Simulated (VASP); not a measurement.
Write the native input for VASP 6.6.1 that does the following.

```
Task                   : single point
Functional             : PBE
Potentials or basis    : VASP PAW PBE potentials, release 64 (Ti_sv, Rh_pv)
Cutoff                 : 520 eV
k mesh                 : 4 × 4 × 4
Occupations            : gaussian, width 0.1 eV
Spin                   : no spin polarisation
Dipole correction      : no
Further INCAR settings : ALGO = Fast; EDIFF = 1e-06; NBANDS = 36
```

The structure of TiRh3 lies in POSCAR:

```
TiRh3
1.0
    3.8259703100      0.0000000000      0.0000000000
    0.0000000000      3.8259703100      0.0000000000
    0.0000000000      0.0000000000      3.8259703100
Ti Rh
1 3
Direct
    0.9070000000      0.6670000000      0.3080000000
    1.4070000000      1.1670000000      0.3080000000
    1.4070000000      0.6670000000      0.8080000000
    0.9070000000      1.1670000000      0.8080000000
```

The cell comes from a database or a generator and needn't be the stable form of this composition.

One way to write it, as run:

INCAR

```
ALGO     = Fast           # electronic algorithm
EDIFF    = 1E-6           # SCF threshold, eV
ENCUT    = 520            # plane-wave cutoff, eV
GGA      = PE             # functional
ISIF     = 2              # what is computed and relaxed
ISMEAR   = 0              # smearing method
LASPH    = True           # aspherical terms in the spheres
LCHARG   = False          # write CHGCAR
LREAL    = False          # projectors in reciprocal space
LWAVE    = False          # write WAVECAR
NBANDS   = 36             # bands
NELM     = 100            # most SCF steps
PREC     = Accurate       # precision mode
SIGMA    = 0.1            # smearing width, eV
```

KPOINTS

```
k-points
0
Gamma
  4 4 4
```

Potentials or basis: VASP PAW PBE potentials, release 64 (Ti_sv, Rh_pv).

Launch:

```bash
$ cat potpaw_PBE.64/Ti_sv/POTCAR potpaw_PBE.64/Rh_pv/POTCAR > POTCAR
$ mpirun -np 1 vasp_std > vasp.out
```

It gave:

| Property | Result |
| --- | --- |
| Pressure | 3.9 GPa |
| Band gap on the k mesh | none (metal or under the smearing width) |

Caveat: the k mesh is coarse (spacing up to 0.41 Å⁻¹), so the values aren't converged.

Run time: 22 s on 1 thread of Intel(R) Xeon(R) Platinum 8559C (Emerald Rapids), on a shared host, peak memory 0.16 GiB.
